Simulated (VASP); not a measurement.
# Si16C16O (a cell with a defect) (O_i (largest void)) in VASP: a series of runs

Si16C16O (a cell with a defect) (O_i (largest void)) is run at these levels: PBE; tasks: single point.

All numbers are computed with VASP 6.6.1; they aren't measurements. Logs are shortened: lines on timing, memory, paths and dates and some standing lists are left out, and cuts for length are marked.

## 1. The cell of the first run

The cell holds a defect, 33 atoms: a = 7.586 Å, b = 7.586 Å, c = 7.586 Å, α = 109.47°, β = 109.47°, γ = 109.47°.

## 2. Single point, PBE

Contents of INCAR:

```
  ALGO = Normal
  EDIFF = 1E-6
  ENCUT = 520
  GGA = PE
  GGA_COMPAT = F
  ISIF = 2
  ISMEAR = -1
  LASPH = T
  LCHARG = F
  LREAL = Auto
  LWAVE = F
  NBANDS = 89
  NELECT = 136.0
  NELM = 120
  PREC = Accurate
  SIGMA = 0.01
```

Contents of KPOINTS:

```
Automatic mesh
0
Gamma
  1 1 1
  0.25 0.25 0.25
```

Contents of POSCAR:

```
Si16C16O
1.0
   -4.3797050000      4.3797050000     -4.3797050000
    4.3797050000      4.3797050000      4.3797050000
    4.3797050000     -4.3797050000     -4.3797050000
Si C O
16 16 1
Direct
    0.0002242942     -0.0036687266      0.7469579184
    0.0002164769      0.2474175413      0.4959148934
    0.0002228957      0.5005409968      0.2400714461
    0.0002067280      0.7405173544      0.0000961158
    0.2512582739      0.0047372180      0.5042910079
    0.2533550969      0.2494876684      0.2532361426
    0.2401909726      0.5005425768      0.0001066196
    0.2533538289      0.7536792470      0.7490517058
    0.5044227609      0.0047537222      0.2511807977
    0.4960359243      0.2473987407      0.0001035383
    0.4960011264      0.5005379252      0.7469666554
    0.5044007807      0.7515899267      0.5042895457
    0.7470763689     -0.0036530652      0.0001084882
    0.7602141787      0.2605304347      0.7601148378
    0.7470730091      0.5005332996      0.4959037214
    0.7491752954      0.7536797735      0.2532462256
    0.0002252874      0.0003581829      0.0001138559
    0.0002297797      0.2344713902      0.7340576877
    0.0002267166      0.5005416301      0.4999148913
    0.0002278026      0.7665874041      0.2661609197
    0.2502195117      0.0005297959      0.7501007336
    0.2502251712      0.2505426750      0.5001075733
    0.2662818763      0.5005426598      0.2661674381
    0.2662939371      0.7666097781      0.0001222135
    0.5004114710      0.0007280636      0.5002986754
    0.5002257600      0.2505459000      0.2501084855
    0.5000278761      0.5005459113      0.0001179753
    0.5002173529      0.7505457101      0.7500979162
    0.7502253461      0.0005393495      0.2501063611
    0.7341613125      0.2344753177      0.0001086417
    0.7341635598      0.5005595557      0.7340630341
    0.7502188674      0.7505378480      0.5001044210
    0.0002281996      0.5005344230      0.0001175619
```

Potentials or basis: VASP PAW PBE potentials, release 64 (Si, C, O).

Launch:

```bash
> cat potpaw_PBE.64/Si/POTCAR potpaw_PBE.64/C/POTCAR potpaw_PBE.64/O/POTCAR > POTCAR
> mpirun -np 1 vasp_std > vasp.out
```

OUTCAR:

```text
EDIFF = 1E-6
   ENCUT = 520
   GGA = PE
   ISIF = 2
   ISMEAR = -1
   LASPH = T
   LREAL = Auto
   NELECT = 136.0
   NELM = 120
   PREC = Accurate

 ion  position               nearest neighbor table
   1  0.000  0.996  0.747-  18 1.84  21 1.88  32 1.88  17 1.91   5 3.06  16 3.06   8 3.07  15 3.07
                            10 3.07  12 3.07   2 3.11  14 3.12   7 3.12   6 3.14  13 3.14
   2  0.000  0.247  0.496-  18 1.84  29 1.88  22 1.88  19 1.91   5 3.06  16 3.06  11 3.07   9 3.07
                            13 3.07   6 3.07   1 3.11   7 3.12  14 3.12  15 3.14   8 3.14
   3  0.000  0.501  0.240-  33 1.82  20 1.96  23 1.96  30 1.96  19 1.97   7 2.97   4 2.97  14 2.97
                            12 3.12   6 3.12  16 3.12  10 3.12  13 3.12   5 3.12
   4  0.000  0.741  0.000-  33 1.82  31 1.96  20 1.96  24 1.96  17 1.97   3 2.97   7 2.97  14 2.97
                            16 3.12   8 3.12  15 3.12   5 3.12  11 3.12   9 3.12
   5  0.251  0.005  0.504-  20 1.84  22 1.88  21 1.88  25 1.91   1 3.06   2 3.06  11 3.07   6 3.07
                            10 3.07   8 3.07  16 3.11   4 3.12   3 3.12   9 3.14  12 3.14
   6  0.253  0.249  0.253-  23 1.84  26 1.88  22 1.88  17 1.91  15 3.06  11 3.06   9 3.07   5 3.07
                            10 3.07   2 3.07  12 3.11   7 3.12   3 3.12   1 3.14  13 3.14
   7  0.240  0.501  0.000-  33 1.82  18 1.96  24 1.96  23 1.96  27 1.97   3 2.97   4 2.97  14 2.97
                            12 3.12   6 3.12   2 3.12   8 3.12   9 3.12   1 3.12
   8  0.253  0.754  0.749-  24 1.84  21 1.88  28 1.88  19 1.91  10 3.06  13 3.06   1 3.07  11 3.07
                            12 3.07   5 3.07   9 3.11   4 3.12   7 3.12   2 3.14  15 3.14
   9  0.504  0.005  0.251-  24 1.84  26 1.88  29 1.88  25 1.91  10 3.06  13 3.06  15 3.07   2 3.07
[... 18 lines left out ...]
  20  0.000  0.767  0.266-   5 1.84  16 1.84   3 1.96   4 1.96
  21  0.250  0.001  0.750-   8 1.88   1 1.88   5 1.88  10 1.88
  22  0.250  0.251  0.500-  11 1.88   5 1.88   6 1.88   2 1.88
[... 9 lines left out ...]
  32  0.750  0.751  0.500-   1 1.88  15 1.88  16 1.88  12 1.88
  33  0.000  0.501  0.000-   3 1.82   7 1.82   4 1.82  14 1.82

  LATTYP: Found a body centered cubic cell.
 ALAT       =     8.7594100000

  Lattice vectors:

 A1 = (  -4.3797050000,   4.3797050000,  -4.3797050000)
 A2 = (   4.3797050000,   4.3797050000,   4.3797050000)
 A3 = (   4.3797050000,  -4.3797050000,  -4.3797050000)

Analysis of symmetry for initial positions (statically):
=====================================================================
 Subroutine PRICEL returns:
 Original cell was already a primitive cell.

 Routine SETGRP: Setting up the symmetry group for a
 body centered cubic supercell.

 Subroutine GETGRP returns: Found  1 space group operations
 (whereof  1 operations were pure point group operations)
 out of a pool of 48 trial point group operations.

The static configuration has the point symmetry C_1 .

Analysis of symmetry for dynamics (positions and initial velocities):
=====================================================================
 Subroutine PRICEL returns:
 Original cell was already a primitive cell.

 Routine SETGRP: Setting up the symmetry group for a
 body centered cubic supercell.

 Subroutine GETGRP returns: Found  1 space group operations
 (whereof  1 operations were pure point group operations)
 out of a pool of 48 trial point group operations.

The dynamic configuration has the point symmetry C_1 .

 Subroutine INISYM returns: Found  1 space group operations
 (whereof  1 operations are pure point group operations),
 and found     1 'primitive' translations

----------------------------------------------------------------------------------------

                                     Primitive cell

  volume of cell :     336.0428

  direct lattice vectors                    reciprocal lattice vectors
    -4.379705000  4.379705000 -4.379705000     0.000000000  0.114162940 -0.114162940
     4.379705000  4.379705000  4.379705000     0.114162940  0.114162940  0.000000000
     4.379705000 -4.379705000 -4.379705000     0.114162940  0.000000000 -0.114162940

  length of vectors
     7.585871582  7.585871582  7.585871582     0.161450778  0.161450778  0.161450778

  position of ions in fractional coordinates (direct lattice)
     0.000224294  0.996331273  0.746957918
     0.000216477  0.247417541  0.495914893
     0.000222896  0.500540997  0.240071446
     0.000206728  0.740517354  0.000096116
     0.251258274  0.004737218  0.504291008
     0.253355097  0.249487668  0.253236143
[... 25 lines left out ...]
     0.750218867  0.750537848  0.500104421
     0.000228200  0.500534423  0.000117562

  ion indices of the primitive-cell ions
   primitive index   ion index
                 1           1
                 2           2
                 3           3
                 4           4
                 5           5
                 6           6
[... 25 lines left out ...]
                32          32
                33          33

----------------------------------------------------------------------------------------

 KPOINTS: Automatic mesh

Automatic generation of k-mesh.
 Grid dimensions read from file:
 generate k-points for:    1    1    1

 Generating k-lattice:

  Cartesian coordinates                     Fractional coordinates (reciprocal lattice)
     0.000000000  0.114162940 -0.114162940     1.000000000  0.000000000  0.000000000
     0.114162940  0.114162940  0.000000000     0.000000000  1.000000000  0.000000000
     0.114162940  0.000000000 -0.114162940     0.000000000  0.000000000  1.000000000

  Length of vectors
     0.161450778  0.161450778  0.161450778

  Shift w.r.t. Gamma in fractional coordinates (k-lattice)
     0.250000000  0.250000000  0.250000000

 Subroutine IBZKPT returns following result:
 ===========================================

 Found      1 irreducible k-points:

 Following reciprocal coordinates:
            Coordinates               Weight
  0.250000  0.250000  0.250000      2.000000
   k-points           NKPTS =      1   k-points in BZ     NKDIM =      1   number of bands    NBANDS=     89
   number of dos      NEDOS =    301   number of ions     NIONS =     33
   total plane-waves  NPLWV = 175616
   dimension x,y,z NGX =    56 NGY =   56 NGZ =   56
   dimension x,y,z NGXF=   112 NGYF=  112 NGZF=  112
   ions per type =              16  16   1
   NGX,Y,Z   is equivalent  to a cutoff of  12.27, 12.27, 12.27 a.u.
   NGXF,Y,Z  is equivalent  to a cutoff of  24.55, 24.55, 24.55 a.u.
 SYSTEM =  unknown system
   PREC   = accura    normal or accurate (medium, high low for compatibility)
   ISTART =      0    job   : 0-new  1-cont  2-samecut
   ICHARG =      2    charge: 1-file 2-atom 10-const
   ISPIN  =      1    spin polarized calculation?
   LNONCOLLINEAR =      F non collinear calculations
   LSORBIT =      F    spin-orbit coupling
   LASPH  =      T    aspherical Exc in radial PAW
   ENCUT  =  520.0 eV  38.22 Ry    6.18 a.u.  14.10 14.10 14.10*2*pi/ulx,y,z
   NELM   =    120;   NELMIN=  2; NELMDL= -5     # of ELM steps
   EDIFF  = 0.1E-05   stopping-criterion for ELM
   LREAL  =      T    real-space projection
   EDIFFG = 0.1E-04   stopping-criterion for IOM
   NSW    =      0    number of steps for IOM
   IBRION =     -1    ionic relax: 0-MD 1-quasi-New 2-CG
   NFREE  =      0    steps in history (QN), initial steepest desc. (CG)
   ISIF   =      2    stress and relaxation
   ISYM   =      2    0-nonsym 1-usesym 2-fastsym
   POTIM  = 0.5000    time-step for ionic-motion
   TEBEG  =    0.0;   TEEND  =   0.0 temperature during run
   PSTRESS=    0.0 pullay stress
   NELECT =     136.0000    total number of electrons
   NUPDOWN=      -1.0000    fix difference up-down
   EMIN   =  10.00;   EMAX   =-10.00  energy-range for DOS
   EFERMI =   0.00;   METHOD = LEGACY
   ISMEAR =    -1;   SIGMA  =   0.01  broadening in eV -4-tet -1-fermi 0-gaus
   EFERMI_NEDOS =   21; number of points for ismear=-14 and -15
   IALGO  =     38    algorithm
   IMIX   =      4    mixing-type and parameters
     AMIX     =   0.40;   BMIX     =  1.00
     AMIX_MAG =   1.60;   BMIX_MAG =  1.00
  volume/ion in A,a.u.               =      10.18        68.72
  Fermi-wavevector in a.u.,A,eV,Ry     =   1.210941  2.288346 19.951282  1.466378
  Thomas-Fermi vector in A             =   2.346472
   LORBIT       =      0    0 simple, 1 ext, 2 COOP (PROOUT), +10 PAW based schemes
   GGA     = PE    functional components
   LHFCALC =     F    Hartree Fock is set to
   AEXX    =    0.0000 exact exchange contribution
   IVDW    =     0    specifies the selected vdW correction
   LEPSILON=     F    determine dielectric tensor
   LRPA    =     F    only Hartree local field effects (RPA)
 non-spin polarized calculation
  energy-cutoff  :      520.00
  volume of cell :      336.04
 maximum number of plane-waves:      9024
 NGX is ok and might be reduce to    56
   NGX = 29   NGY = 29   NGZ = 29

 number of electron     135.9999987 magnetization

 Free energy of the ion-electron system (eV)
  ---------------------------------------------------
  ext. energy  EPLUGINS =         0.00000000
  ---------------------------------------------------
  free energy    TOTEN  =      -224.29427770 eV

  energy without entropy =     -224.29427770  energy(sigma->0) =     -224.29427770

 E-fermi :   8.2681     XC(G=0): -11.4535

 val. band max:        7.9670228761   @ k =   0.2500   0.2500   0.2500
 cond. band min:      11.6965638607   @ k =   0.2500   0.2500   0.2500
 fundamental gap:      3.7295409847
 Fermi energy:         8.2680966916

 k-point     1 :       0.2500    0.2500    0.2500
  band No.  band energies     occupation
      1     -12.6803      2.00000
      2      -6.1396      2.00000
      3      -6.1395      2.00000
      4      -6.1394      2.00000
      5      -5.1489      2.00000
      6      -3.5626      2.00000
[... 72 lines left out ...]
     79      12.4191      0.00000
     80      13.6489      0.00000
 [bands above 80 left out]

------------------------ aborting loop because EDIFF is reached ----------------------------------------

  FORCE on cell =-STRESS in cart. coord.  units (eV):
  Direction    XX          YY          ZZ          XY          YZ          ZX
  --------------------------------------------------------------------------------------
  -------------------------------------------------------------------------------------
  Total       35.8596196     35.8514193     35.8583376      0.0074630      0.0041992      0.0033733
  in kB      170.9707011    170.9316038    170.9645885      0.0355817      0.0200211      0.0160830
  external PRESSURE =     170.9556311 kB  Pullay stress =       0.0000000 kB

 VOLUME and BASIS-vectors are now :
 -----------------------------------------------------------------------------
  energy-cutoff  :      520.00
  volume of cell :      336.04
      direct lattice vectors                 reciprocal lattice vectors
    -4.379705000  4.379705000 -4.379705000     0.000000000  0.114162940 -0.114162940
     4.379705000  4.379705000  4.379705000     0.114162940  0.114162940  0.000000000
     4.379705000 -4.379705000 -4.379705000     0.114162940  0.000000000 -0.114162940

 POSITION                                       TOTAL-FORCE (eV/Angst)
 -----------------------------------------------------------------------------------
      7.63411      1.09316      1.09120         0.006835      0.019839      0.020598
      3.25463     -1.08740     -1.08929         0.002542     -0.023448     -0.024584
      3.24269      1.14176      1.13980         0.019004     -0.022320     -0.021688
      3.24276      3.24373      3.24192         0.017942      0.018212      0.016440
      1.12896     -1.08746     -3.28834        -0.006744     -0.022126      0.019147
      1.09216      1.09320     -1.12604         0.020988      0.020643      0.003218
[... 25 lines left out ...]
      2.19171      4.38256     -2.18891         0.002672      0.004591      0.001998
      2.19171      2.19268      2.19068        -0.003548     -0.003277      0.002766
 -----------------------------------------------------------------------------------
    total drift:                                0.026272      0.036409      0.013115

  FREE ENERGIE OF THE ION-ELECTRON SYSTEM (eV)
  ---------------------------------------------------
  free  energy   TOTEN  =      -224.2942776992 eV

  energy  without entropy=     -224.2942776992  energy(sigma->0) =     -224.29427770
```

Wall time 49 s (1 thread of AMD EPYC 9R45 (Zen 5), shared host); peak memory 0.36 GiB.

What came out:

| Property | Result |
| --- | --- |
| Free energy | -224.2943 eV |
| Largest force | 0.036 eV/Å |

Forces in eV/Å, atoms in the order of the input:
```
Si   0.007  0.020  0.021
Si   0.003 -0.023 -0.025
Si   0.019 -0.022 -0.022
Si   0.018  0.018  0.016
Si  -0.007 -0.022  0.019
Si   0.021  0.021  0.003
Si  -0.021  0.018 -0.021
Si   0.021 -0.005 -0.024
Si  -0.025 -0.006  0.022
Si  -0.020  0.003 -0.021
Si  -0.023  0.024 -0.007
Si  -0.022 -0.021  0.003
Si   0.019  0.004  0.020
Si  -0.019 -0.017  0.018
Si   0.023 -0.021 -0.007
Si  -0.005  0.021 -0.022
C   -0.005 -0.002 -0.004
C   -0.023 -0.002  0.004
C   -0.002  0.009  0.009
C    0.016 -0.002  0.001
C    0.004  0.006  0.002
C    0.004  0.004  0.004
C   -0.002 -0.003 -0.021
C   -0.001  0.007  0.002
C    0.009  0.009 -0.004
C    0.003  0.004  0.002
C    0.007 -0.002  0.008
C    0.004  0.003  0.001
C    0.004  0.005  0.002
C   -0.002 -0.024  0.001
C   -0.004 -0.004  0.016
C    0.003  0.005  0.002
O   -0.004 -0.003  0.003
```

Levels at points of the mesh, in eV from the Fermi level:
```csv
k point,band 64,band 65,band 66,band 67,band 68,band 69,band 70,band 71,band 72,band 73
"(0.25, 0.25, 0.25)",-0.74,-0.74,-0.30,-0.30,-0.30,3.43,3.43,3.43,3.48,3.49
```

Caveat: the k points lie up to 1.01 Å⁻¹ apart; the cell carries a net charge on a neutralising background, which shifts energy and pressure; the cell is charged against a uniform background, so pressure and absolute levels hang on convention.

## 3. Single point, PBE

Contents of INCAR:

```
SYSTEM = Si16C16O
PREC = Accurate
ENCUT = 520
EDIFF = 1E-6
ISMEAR = -1
SIGMA = 0.01
LREAL = Auto
LASPH = .True.
NELM = 120
ALGO = Normal
ISIF = 2
LWAVE = .False.
LCHARG = .False.
GGA = PE
NBANDS = 89
NELECT = 135.0
GGA_COMPAT = .False.
```

KPOINTS is that of step 2.

Contents of POSCAR:

```
Si16C16O
1.0
   -4.3797050000      4.3797050000     -4.3797050000
    4.3797050000      4.3797050000      4.3797050000
    4.3797050000     -4.3797050000     -4.3797050000
Si C O
16 16 1
Direct
    0.0003010584     -0.0040211289      0.7471507742
   -0.0004004329      0.2480050816      0.4946935715
    0.0023070393      0.5009788357      0.2435230593
   -0.0044731071      0.7402569411     -0.0013809301
    0.2501754180      0.0035851895      0.5043312135
    0.2538767972      0.2483021177      0.2533467429
    0.2421167581      0.4986798937      0.0017519021
    0.2510664748      0.7517823989      0.7483726418
    0.5039329884      0.0045269127      0.2540931653
    0.4960489630      0.2473651831     -0.0006637381
    0.4936017038      0.4990282668      0.7456769152
    0.5044920492      0.7515652785      0.5058071655
    0.7488730065     -0.0051363045     -0.0003125068
    0.7577006487      0.2591723756      0.7557959472
    0.7458242768      0.5001973459      0.4945796023
    0.7457980576      0.7514912013      0.2518527780
    0.0009402073     -0.0000548845     -0.0004352135
   -0.0035643698      0.2335912853      0.7320245533
   -0.0002299271      0.5008746819      0.5004119098
   -0.0025145380      0.7654049313      0.2630231010
    0.2501742551     -0.0003640697      0.7506210939
    0.2484971507      0.2492166638      0.4995818845
    0.2668064521      0.4998909715      0.2668284632
    0.2659945550      0.7619210172      0.0018130193
    0.4985962830     -0.0004530768      0.5007910985
    0.4997988982      0.2482096635      0.2488825051
    0.4991198309      0.4982405509     -0.0011452005
    0.4999969831      0.7510674023      0.7514688901
    0.7488235338     -0.0003742382      0.2491725822
    0.7391334186      0.2368168281      0.0028758494
    0.7324913893      0.5000417980      0.7327042941
    0.7497529763      0.7503012095      0.4994962284
   -0.0007289342      0.5001802543     -0.0002796394
```

Potentials or basis: VASP PAW PBE potentials, release 64 (Si, C, O).

Launch:

```bash
> cat potpaw_PBE.64/Si/POTCAR potpaw_PBE.64/C/POTCAR potpaw_PBE.64/O/POTCAR > POTCAR
> mpirun -np 1 vasp_std > vasp.out
```

It took 50 s on 1 thread of AMD EPYC 9R45 (Zen 5), shared host; peak memory 0.37 GiB.

Results (log left out):

| Quantity | Value |
| --- | --- |
| Free energy | -232.2848 eV |
| Largest force | 0.045 eV/Å |

Forces in eV/Å, atoms in the order of the input:
```
Si   0.002 -0.001  0.012
Si  -0.003 -0.009 -0.006
Si   0.010 -0.021 -0.016
Si   0.015  0.028 -0.003
Si  -0.009 -0.010  0.006
Si  -0.013 -0.007  0.005
Si  -0.040  0.022 -0.003
Si   0.004 -0.004 -0.013
Si  -0.018 -0.002  0.006
Si  -0.009  0.006 -0.010
Si   0.008  0.001 -0.005
Si  -0.001  0.008  0.004
Si   0.001  0.006  0.004
Si  -0.029 -0.028  0.021
Si  -0.008  0.013 -0.004
Si  -0.010  0.009 -0.010
C   -0.001  0.011  0.001
C   -0.001  0.016 -0.024
C    0.015 -0.002  0.006
C    0.022  0.009 -0.009
C   -0.001 -0.001 -0.009
C    0.004 -0.003  0.007
C    0.009 -0.010  0.026
C    0.015  0.013  0.015
C    0.008 -0.002 -0.008
C   -0.002 -0.002  0.000
C   -0.006 -0.009  0.002
C    0.015 -0.002 -0.001
C    0.007 -0.002  0.013
C    0.011 -0.008  0.010
C    0.002 -0.014 -0.020
C    0.004 -0.003  0.004
O   -0.002 -0.001 -0.002
```

Levels at points of the mesh, in eV from the Fermi level:
| k point | band 66 | band 67 | band 68 | band 69 | band 70 | band 71 |
| --- | --- | --- | --- | --- | --- | --- |
| (0.25, 0.25, 0.25) | -0.08 | -0.07 | 0.00 | 3.71 | 3.72 | 3.74 |

Caveat: the k points lie up to 1.01 Å⁻¹ apart; the cell carries a net charge on a neutralising background, which shifts energy and pressure; the cell is charged against a uniform background, so pressure and absolute levels hang on convention; an odd number of electrons without spin polarisation forces a metal; a magnetic or distorted state may lie lower.
